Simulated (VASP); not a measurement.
# LaC2 (Cm) in VASP: a series of runs

Runs on LaC2. Level: PBEsol. Tasks: single point.

Everything below comes from runs of VASP 6.6.1. Logs are shortened: lines on timing, memory, paths and dates and some standing lists are left out, and cuts for length are marked.

**1. The cell of the first run**

Symmetry: Cm, No. 8, monoclinic system. Conventional cell: a = 7.659 Å, b = 3.934 Å, c = 3.934 Å, α = 90.00°, β = 120.90°, γ = 90.00°. La (site symmetry m) has 10 C at 2.65 to 2.89 Å within 3.5 Å. Within 1.7 Å of C (site symmetry m) lie 1 C at 1.28 Å. C (site symmetry m) has 1 C at 1.28 Å within 1.7 Å.

**2. Single point, PBEsol**

INCAR

```
SYSTEM = LaC2
ALGO = Normal
EDIFF = 1E-6
ENCUT = 520
GGA = PS
ISIF = 2
ISMEAR = 1
LASPH = .True.
LCHARG = .False.
LREAL = .False.
LWAVE = .False.
NBANDS = 16
NELM = 60
PREC = Accurate
SIGMA = 0.1
```

KPOINTS

```
k-points
0
Gamma
  10 10 10
  0 0 0
```

POSCAR

```
LaC2
1.0
   -1.9670000000      1.9670000000      3.2860000000
    1.9670000000     -1.9670000000      3.2860000000
    1.9670000000      1.9670000000     -3.2860000000
La C
1 2
Direct
    0.0000000000      0.0000000000      0.0000000000
    0.4030000000      0.4157097102      0.0127097102
    0.5970000000      0.5970000000      0.0000000000
```

Potentials or basis: VASP PAW PBE potentials, release 64 (La, C).

Launch:

```
cat potpaw_PBE.64/La/POTCAR potpaw_PBE.64/C/POTCAR > POTCAR
mpirun -np 1 vasp_std > vasp.out
```

OUTCAR:

```text
SYSTEM = LaC2
   EDIFF = 1E-6
   ENCUT = 520
   GGA = PS
   ISIF = 2
   ISMEAR = 1
   LASPH = .True.
   LREAL = .False.
   NELM = 60
   PREC = Accurate

 ion  position               nearest neighbor table
   1  0.000  0.000  0.000-   3 2.65   2 2.65   2 2.82   2 2.82   3 2.85   3 2.85   3 2.85   3 2.85

   2  0.403  0.416  0.013-   3 1.28   1 2.65   1 2.82   1 2.82
   3  0.597  0.597  0.000-   2 1.28   1 2.65   1 2.85   1 2.85   1 2.85   1 2.85

  LATTYP: Found a body centered tetragonal cell.
 ALAT       =     3.9340000000
 C/A-ratio  =     1.6705643111

  Lattice vectors:

 A1 = (  -1.9670000000,   1.9670000000,   3.2860000000)
 A2 = (   1.9670000000,  -1.9670000000,   3.2860000000)
 A3 = (   1.9670000000,   1.9670000000,  -3.2860000000)

Analysis of symmetry for initial positions (statically):
=====================================================================
 Subroutine PRICEL returns:
 Original cell was already a primitive cell.

 Routine SETGRP: Setting up the symmetry group for a
 body centered tetragonal supercell.

 Subroutine GETGRP returns: Found  2 space group operations
 (whereof  2 operations were pure point group operations)
 out of a pool of 16 trial point group operations.

The static configuration has the point symmetry C_1h.

Analysis of symmetry for dynamics (positions and initial velocities):
=====================================================================
 Subroutine PRICEL returns:
 Original cell was already a primitive cell.

 Routine SETGRP: Setting up the symmetry group for a
 body centered tetragonal supercell.

 Subroutine GETGRP returns: Found  2 space group operations
 (whereof  2 operations were pure point group operations)
 out of a pool of 16 trial point group operations.

The dynamic configuration has the point symmetry C_1h.

 Subroutine INISYM returns: Found  2 space group operations
 (whereof  2 operations are pure point group operations),
 and found     1 'primitive' translations

----------------------------------------------------------------------------------------

                                     Primitive cell

  volume of cell :      50.8553

  direct lattice vectors                    reciprocal lattice vectors
    -1.967000000  1.967000000  3.286000000     0.000000000  0.254194204  0.152160682
     1.967000000 -1.967000000  3.286000000     0.254194204  0.000000000  0.152160682
     1.967000000  1.967000000 -3.286000000     0.254194204  0.254194204  0.000000000
[... 86 lines left out ...]
   EDIFF  = 0.1E-05   stopping-criterion for ELM
   LREAL  =      F    real-space projection
   EDIFFG = 0.1E-04   stopping-criterion for IOM
   NSW    =      0    number of steps for IOM
   IBRION =     -1    ionic relax: 0-MD 1-quasi-New 2-CG
   NFREE  =      0    steps in history (QN), initial steepest desc. (CG)
   ISIF   =      2    stress and relaxation
   ISYM   =      2    0-nonsym 1-usesym 2-fastsym
   POTIM  = 0.5000    time-step for ionic-motion
   TEBEG  =    0.0;   TEEND  =   0.0 temperature during run
   PSTRESS=    0.0 pullay stress
   NELECT =      19.0000    total number of electrons
   NUPDOWN=      -1.0000    fix difference up-down
   EMIN   =  10.00;   EMAX   =-10.00  energy-range for DOS
   EFERMI =   0.00;   METHOD = LEGACY
   ISMEAR =     1;   SIGMA  =   0.10  broadening in eV -4-tet -1-fermi 0-gaus
   EFERMI_NEDOS =   21; number of points for ismear=-14 and -15
   IALGO  =     38    algorithm
   IMIX   =      4    mixing-type and parameters
     AMIX     =   0.40;   BMIX     =  1.00
     AMIX_MAG =   1.60;   BMIX_MAG =  1.00
  volume/ion in A,a.u.               =      16.95       114.40
  Fermi-wavevector in a.u.,A,eV,Ry     =   1.179091  2.228159 18.915571  1.390255
  Thomas-Fermi vector in A             =   2.315408
   LORBIT       =      0    0 simple, 1 ext, 2 COOP (PROOUT), +10 PAW based schemes
   GGA     = PS    functional components
   LHFCALC =     F    Hartree Fock is set to
   AEXX    =    0.0000 exact exchange contribution
   IVDW    =     0    specifies the selected vdW correction
   LEPSILON=     F    determine dielectric tensor
   LRPA    =     F    only Hartree local field effects (RPA)
 non-spin polarized calculation
 Methfessel and Paxton  Order N= 1 SIGMA  =   0.10
  energy-cutoff  :      520.00
  volume of cell :       50.86
 maximum number of plane-waves:      1404
   NGX = 15   NGY = 15   NGZ = 15

 number of electron      19.0000001 magnetization

 Free energy of the ion-electron system (eV)
  ---------------------------------------------------
  ext. energy  EPLUGINS =         0.00000000
  ---------------------------------------------------
  free energy    TOTEN  =       -24.99172415 eV

  energy without entropy =      -24.99080667  energy(sigma->0) =      -24.99141833

 E-fermi :   7.2219     XC(G=0): -10.3953

 val. band max:        7.2120272060   @ k =  -0.3000  -0.3000   0.4000
 cond. band min:       7.2224111962   @ k =   0.5000  -0.3000  -0.3000
 fundamental gap:      0.0103839902
 Fermi energy:         7.2218969469

 k-point     1 :       0.0000    0.0000    0.0000
  band No.  band energies     occupation
      1     -25.2422      2.00000
      2      -8.7789      2.00000
      3      -8.7768      2.00000
      4      -8.6346      2.00000
      5      -7.6193      2.00000
      6       2.3587      2.00000
[... 433 lines left out ...]
      3      -8.8584      2.00000
      4      -8.7719      2.00000
      5      -6.5545      2.00000
      6       0.9169      2.00000
[... 8 lines left out ...]
     15       9.8549      0.00000
     16       9.9002      0.00000

 [... further k-points ...]

------------------------ aborting loop because EDIFF is reached ----------------------------------------

  FORCE on cell =-STRESS in cart. coord.  units (eV):
  Direction    XX          YY          ZZ          XY          YZ          ZX
  --------------------------------------------------------------------------------------
  -------------------------------------------------------------------------------------
  Total       -0.8481858     -0.8428833      0.6642437      0.0000000      0.0000000     -0.1388442
  in kB      -26.7217753    -26.5547217     20.9267475      0.0000000      0.0000000     -4.3742357
  external PRESSURE =     -10.7832499 kB  Pullay stress =       0.0000000 kB

 VOLUME and BASIS-vectors are now :
 -----------------------------------------------------------------------------
  energy-cutoff  :      520.00
  volume of cell :       50.86
      direct lattice vectors                 reciprocal lattice vectors
    -1.967000000  1.967000000  3.286000000     0.000000000  0.254194204  0.152160682
     1.967000000 -1.967000000  3.286000000     0.254194204  0.000000000  0.152160682
     1.967000000  1.967000000 -3.286000000     0.254194204  0.254194204  0.000000000

 POSITION                                       TOTAL-FORCE (eV/Angst)
 -----------------------------------------------------------------------------------
      0.00000      0.00000      0.00000         0.145737      0.000000      0.000103
      0.05000     -0.00000      2.64852        -0.158796     -0.000000     -1.370908
      0.00000      0.00000      3.92348         0.013059     -0.000000      1.370806
 -----------------------------------------------------------------------------------
    total drift:                               -0.000008      0.000000     -0.000018

  FREE ENERGIE OF THE ION-ELECTRON SYSTEM (eV)
  ---------------------------------------------------
  free  energy   TOTEN  =       -24.9917241540 eV

  energy  without entropy=      -24.9908066680  energy(sigma->0) =      -24.99141833
```

stdout:

```text
POSCAR found type information on POSCAR LaC
 POSCAR found :  2 types and       3 ions
 scaLAPACK will be used
 -----------------------------------------------------------------------------
|                                                                             |
|                                                                             |
|     You enforced a specific xc type in the INCAR file but a different       |
|     I HOPE YOU KNOW WHAT YOU ARE DOING!                                     |
|                                                                             |
 -----------------------------------------------------------------------------

 LDA part: xc-table for (Slater+PW92), standard interpolation
 POSCAR, INCAR and KPOINTS ok, starting setup
 FFT: planning ... GRIDC
 FFT: planning ... GRID_SOFT
 FFT: planning ... GRID
 WAVECAR not read
 entering main loop
```

It took 98 s on 1 thread of Intel Xeon 6975P-C (Granite Rapids), shared host; peak memory 0.39 GiB.

What came out:

- Free energy: -24.9917 eV
- Pressure: -1.1 GPa
- Largest force: 1.380 eV/Å

Forces on the atoms (eV/Å):
```
La   0.146  0.000  0.000
C   -0.159  0.000 -1.371
C    0.013  0.000  1.371
```

Levels at points of the mesh, in eV from the Fermi level:
```tsv
k point	band 7	band 8	band 9	band 10	band 11	band 12
(0.00, 0.00, 0.00)	-4.82	-3.28	-3.28	-0.07	-0.07	0.50
(0.50, 0.00, 0.00)	-5.00	-4.64	-2.27	1.11	1.59	2.11
(0.00, 0.50, 0.00)	-5.03	-4.63	-2.33	1.17	1.58	2.11
(0.50, 0.00, 0.50)	-4.97	-4.66	-2.21	1.05	1.60	2.12
(0.50, 0.50, 0.00)	-3.63	-3.48	-3.17	-2.22	2.23	2.29
(0.50, 0.50, 0.50)	-3.46	-3.46	-2.70	-0.77	2.39	2.41
```

Caveat: the PAW data sets were made with another functional, which shifts forces and pressure a little; spin-orbit coupling is left out, which moves the levels of the heavy elements.

**3. Single point, PBEsol**

INCAR

```
PREC     = Accurate       # precision mode
ENCUT    = 520            # plane-wave cutoff, eV
EDIFF    = 1E-7           # SCF threshold, eV
ISMEAR   = 1              # smearing method
SIGMA    = 0.1            # smearing width, eV
LREAL    = False          # projectors in reciprocal space
LASPH    = True           # aspherical terms in the spheres
NELM     = 60             # most SCF steps
ALGO     = Normal         # electronic algorithm
ISIF     = 2              # what is computed and relaxed
LWAVE    = False          # write WAVECAR
LCHARG   = False          # write CHGCAR
GGA      = PS             # functional
NBANDS   = 16             # bands
```

KPOINTS

```
Automatic mesh
0
Gamma
  10 10 10
```

Edit POSCAR of step 2 so:

```diff
@@ -9,3 +9,3 @@
     0.0000000000      0.0000000000      0.0000000000
-    0.4030000000      0.4157097102      0.0127097102
+    0.4030000000      0.4284194204      0.0254194204
     0.5970000000      0.5970000000      0.0000000000
```

Potentials or basis: VASP PAW PBE potentials, release 64 (La, C).

Launch:

```
cat potpaw_PBE.64/La/POTCAR potpaw_PBE.64/C/POTCAR > POTCAR
mpirun -np 1 vasp_std > vasp.out
```

OUTCAR:

```text
PREC = Accurate
   ENCUT = 520
   EDIFF = 1E-7
   ISMEAR = 1
   LREAL = False
   LASPH = True
   NELM = 60
   ISIF = 2
   GGA = PS

 ion  position               nearest neighbor table
   1  0.000  0.000  0.000-   3 2.65   2 2.65   2 2.79   2 2.79   3 2.85   3 2.85   3 2.85   3 2.85

   2  0.403  0.428  0.025-   3 1.28   1 2.65   1 2.79   1 2.79
   3  0.597  0.597  0.000-   2 1.28   1 2.65   1 2.85   1 2.85   1 2.85   1 2.85

  LATTYP: Found a body centered tetragonal cell.
 ALAT       =     3.9340000000
 C/A-ratio  =     1.6705643111

  Lattice vectors:

 A1 = (  -1.9670000000,   1.9670000000,   3.2860000000)
 A2 = (   1.9670000000,  -1.9670000000,   3.2860000000)
 A3 = (   1.9670000000,   1.9670000000,  -3.2860000000)

Analysis of symmetry for initial positions (statically):
=====================================================================
 Subroutine PRICEL returns:
 Original cell was already a primitive cell.

 Routine SETGRP: Setting up the symmetry group for a
 body centered tetragonal supercell.

[... 167 lines left out ...]

 E-fermi :   7.2189     XC(G=0): -10.3955

 val. band max:        7.2096903999   @ k =   0.5000  -0.3000  -0.3000
 cond. band min:       7.2206229874   @ k =   0.2000  -0.1000  -0.2000
 fundamental gap:      0.0109325875
 Fermi energy:         7.2189225956

 k-point     1 :       0.0000    0.0000    0.0000
  band No.  band energies     occupation
      1     -25.2394      2.00000
      2      -8.7828      2.00000
      3      -8.7749      2.00000
      4      -8.6333      2.00000
      5      -7.5959      2.00000
      6       2.3466      2.00000
[... 433 lines left out ...]
      3      -8.8578      2.00000
      4      -8.7720      2.00000
      5      -6.5346      2.00000
      6       0.9595      2.00000
[... 8 lines left out ...]
     15       9.8545      0.00000
     16       9.8919      0.00000

 [... further k-points ...]

------------------------ aborting loop because EDIFF is reached ----------------------------------------

  FORCE on cell =-STRESS in cart. coord.  units (eV):
  Direction    XX          YY          ZZ          XY          YZ          ZX
  --------------------------------------------------------------------------------------
  -------------------------------------------------------------------------------------
  Total       -0.8061294     -0.7813249      0.4137323      0.0000000      0.0000000     -0.2606012
  in kB      -25.3968044    -24.6153469     13.0344804      0.0000000      0.0000000     -8.2101435
  external PRESSURE =     -12.3258903 kB  Pullay stress =       0.0000000 kB

 VOLUME and BASIS-vectors are now :
 -----------------------------------------------------------------------------
  energy-cutoff  :      520.00
  volume of cell :       50.86
      direct lattice vectors                 reciprocal lattice vectors
    -1.967000000  1.967000000  3.286000000     0.000000000  0.254194204  0.152160682
     1.967000000 -1.967000000  3.286000000     0.254194204  0.000000000  0.152160682
     1.967000000  1.967000000 -3.286000000     0.254194204  0.254194204  0.000000000

 POSITION                                       TOTAL-FORCE (eV/Angst)
 -----------------------------------------------------------------------------------
      0.00000      0.00000      0.00000         0.291555     -0.000000      0.000473
      0.10000      0.00000      2.64852        -0.330237      0.000000     -1.183412
      0.00000      0.00000      3.92348         0.038682     -0.000000      1.182938
 -----------------------------------------------------------------------------------
    total drift:                               -0.000086      0.000000     -0.000041

  FREE ENERGIE OF THE ION-ELECTRON SYSTEM (eV)
  ---------------------------------------------------
  free  energy   TOTEN  =       -24.9795708873 eV

  energy  without entropy=      -24.9787640440  energy(sigma->0) =      -24.97930194
```

stdout:

```text
POSCAR found type information on POSCAR LaC
 POSCAR found :  2 types and       3 ions
 scaLAPACK will be used
 -----------------------------------------------------------------------------
|                                                                             |
|                                                                             |
|     You enforced a specific xc type in the INCAR file but a different       |
|     I HOPE YOU KNOW WHAT YOU ARE DOING!                                     |
|                                                                             |
 -----------------------------------------------------------------------------

 LDA part: xc-table for (Slater+PW92), standard interpolation
 POSCAR, INCAR and KPOINTS ok, starting setup
 FFT: planning ... GRIDC
 FFT: planning ... GRID_SOFT
 FFT: planning ... GRID
 WAVECAR not read
 entering main loop
```

Wall time 1.7 min (1 thread of Intel Xeon 6975P-C (Granite Rapids), shared host); peak memory 0.39 GiB.

What came out:

- Free energy: -24.9796 eV
- Pressure: -1.2 GPa
- Largest force: 1.229 eV/Å

Forces in eV/Å, atoms in the order of the input:
```
La   0.292  0.000  0.000
C   -0.330  0.000 -1.183
C    0.039  0.000  1.183
```

Levels at points of the mesh, in eV from the Fermi level:
| k point | band 7 | band 8 | band 9 | band 10 | band 11 | band 12 |
| --- | --- | --- | --- | --- | --- | --- |
| (0.00, 0.00, 0.00) | -4.82 | -3.28 | -3.27 | -0.09 | -0.08 | 0.53 |
| (0.50, 0.00, 0.00) | -4.98 | -4.62 | -2.27 | 1.11 | 1.59 | 2.12 |
| (0.00, 0.50, 0.00) | -5.06 | -4.60 | -2.39 | 1.23 | 1.56 | 2.10 |
| (0.50, 0.00, 0.50) | -4.93 | -4.67 | -2.15 | 0.99 | 1.61 | 2.13 |
| (0.50, 0.50, 0.00) | -3.62 | -3.49 | -3.15 | -2.19 | 2.23 | 2.30 |
| (0.50, 0.50, 0.50) | -3.46 | -3.45 | -2.68 | -0.76 | 2.39 | 2.41 |

Caveat: the PAW data sets were made with another functional, which shifts forces and pressure a little; spin-orbit coupling is left out, which moves the levels of the heavy elements.
